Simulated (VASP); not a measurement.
# AlN, surface energy: which settings are enough?

AlN, slab, 16 atoms in the cell. PBE; PAW potentials Al, N (PBE set). VASP 6.6.1.

Wanted: surface energy within 0.02 J/m²; top spacing change within 0.8 % of the bulk spacing; face levels within 0.05 eV.

Crystal: AlN, P6_3mc; Vacuum (Å): 12; k-point spacing in the plane (1/Å): 0.35; Face: (1 0 0).

Face levels: vacuum level at each face, counted from the valence top.

## EDIFFG

| EDIFFG | Surface energy (J/m²) | Top spacing change (% of the bulk spacing) | Face levels, largest deviation (eV) |
|---|---|---|---|
| -0.1 | 2.139 | -21.75 | 0.021 |
| -0.05 | 2.139 | -21.99 | 0.019 |
| -0.02 | 2.138 | -22.38 | 0.003 |
| -0.01 | 2.138 | -22.38 | 0.002 |
| -0.005 (reference) | 2.138 | -22.38 | 0.000 |

Chosen: -0.05, the loosest value from which every tighter one stays within half of the tolerance.

Also changed on the way: free planes on each face: all.

## All choices together

| Input | Surface energy (J/m²) | Top spacing change (% of the bulk spacing) | Face levels, largest deviation (eV) | Time (s) |
|---|---|---|---|---|
| chosen settings | 2.139 | -21.99 | 0.019 | 834 |
| reference settings throughout | 2.138 | -22.38 | 0.000 | 973 |

The chosen settings stay within the tolerance of the reference run, but the reference itself isn't shown to be converged in: SCF threshold EDIFF (eV), Cutoff ENCUT (eV), atomic planes.

Values of the reference run: Face levels: 5.637, 5.637 eV.

## The input

INCAR.step1:
```
  PREC = Accurate
  ENCUT = 525
  EDIFF = 1E-6
  ISMEAR = 0
  SIGMA = 0.05
  LREAL = F
  LASPH = T
  ALGO = Normal
  NELM = 120
  LWAVE = F
  LCHARG = F
  GGA = PE
  KPAR = 8
```

INCAR.step3, as INCAR.step1 but for:
```
+ LVHAR = T
+ LVACPOTAV = T
+ LDIPOL = T
+ IDIPOL = 3
+ DIPOL = 0.5 0.5 0.5
+ IBRION = 2
+ NSW = 80
+ EDIFFG = -0.05
+ ISIF = 2
```

KPOINTS.step1:
```
Automatic mesh
0
Gamma
  6 4 20
  0 0 0
```

KPOINTS.step2:
```
Automatic mesh
0
Gamma
  6 4 1
  0 0 0
```

POSCAR.step1:
```
AlN
1.0
    3.1281482294      0.0000000000      0.0000000000
    0.0000000000      5.0155355412      0.0000000000
    1.5640741147      0.0000000000      2.7090558335
Al N
2 2
Direct
    0.6666666700      0.5000000000      0.6666666700
    0.3333333300      0.0000000000      0.3333333300
    0.6666666700      0.8815434648      0.6666666700
    0.3333333300      0.3815434648      0.3333333300
```

POSCAR.step2:
```
AlN
1.0
    3.1281482294      0.0000000000      0.0000000000
    0.0000000000      5.0155355412      0.0000000000
    0.0000000000      0.0000000000     21.0301861296
Al N
8 8
Direct
    0.0000000050      0.5000000000      0.3282433444
    0.4999999950      0.0000000000      0.2853041796
    0.5000000050      0.5000000000      0.4570608365
    0.9999999950      0.0000000000      0.4141216715
    0.0000000050      0.5000000000      0.5858783285
    0.4999999950      0.0000000000      0.5429391635
    0.5000000050      0.5000000000      0.7146958204
    0.9999999950      0.0000000000      0.6717566556
    0.0000000050      0.8815434648      0.3282433444
    0.4999999950      0.3815434648      0.2853041796
    0.5000000050      0.8815434648      0.4570608365
    0.9999999950      0.3815434648      0.4141216715
    0.0000000050      0.8815434648      0.5858783285
    0.4999999950      0.3815434648      0.5429391635
    0.5000000050      0.8815434648      0.7146958204
    0.9999999950      0.3815434648      0.6717566556
```

Commands (each step's output is kept before the next begins):
```
cat potpaw_PBE.64/Al/POTCAR potpaw_PBE.64/N/POTCAR > POTCAR
cp INCAR.step1 INCAR
cp KPOINTS.step1 KPOINTS
cp POSCAR.step1 POSCAR
mpirun -np 8 vasp_std > vasp.out
rm WAVECAR CHG
cp KPOINTS.step2 KPOINTS
cp POSCAR.step2 POSCAR
mpirun -np 8 vasp_std > vasp.out
rm WAVECAR CHG
cp INCAR.step3 INCAR
mpirun -np 8 vasp_std > vasp.out
```

Limits: The face is cut as in the bulk; no reconstruction is tried; band edges are those on the mesh, and even and odd meshes hold different points.

The chosen input took VASP 6.6.1 834 s on 8 cores (AMD EPYC 7R43 (Zen 3)), a shared host.

## An input that fails: ionic step far too long

It ends without the result that was asked for.

Changes against the starting input:
```
(step 3)
- IBRION = 2
- NSW = 80
+ IBRION = 1
+ NSW = 30
+ POTIM = 3.0
```
